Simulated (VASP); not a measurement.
Ta (bcc): the bulk modulus from VASP (plane waves, PAW) at several levels of theory. Static lattice, third-order Birch-Murnaghan fit over five volumes.

```tsv
level	bulk modulus (GPa)	error against measurement
LDA	213	+7.4 %
PBE	195	-1.7 %
PBEsol	204	+3.0 %
SCAN	200	+1.0 %
r2SCAN	199	+0.7 %
```

Measured: 198 GPa at 0 K (as given by H. Levämäki et al., Physical Review B (2014), arXiv:1402.3671; corrected for temperature and zero-point phonon effects).

The cell of the LDA run:

```
CELL_PARAMETERS angstrom
     -1.62818     1.62818     1.62818
      1.62818    -1.62818     1.62818
      1.62818     1.62818    -1.62818
ATOMIC_POSITIONS crystal
  Ta 0.00000 0.00000 0.00000
```

Only levels that ran to the end are used. Left out are those held back, those with too coarse a band path, GW runs whose mesh misses a band edge, hybrids' fits of cells that aren't cubic and levels without matching references; a question may draw on a part of the rest.

The compound is Ta in the bcc structure.
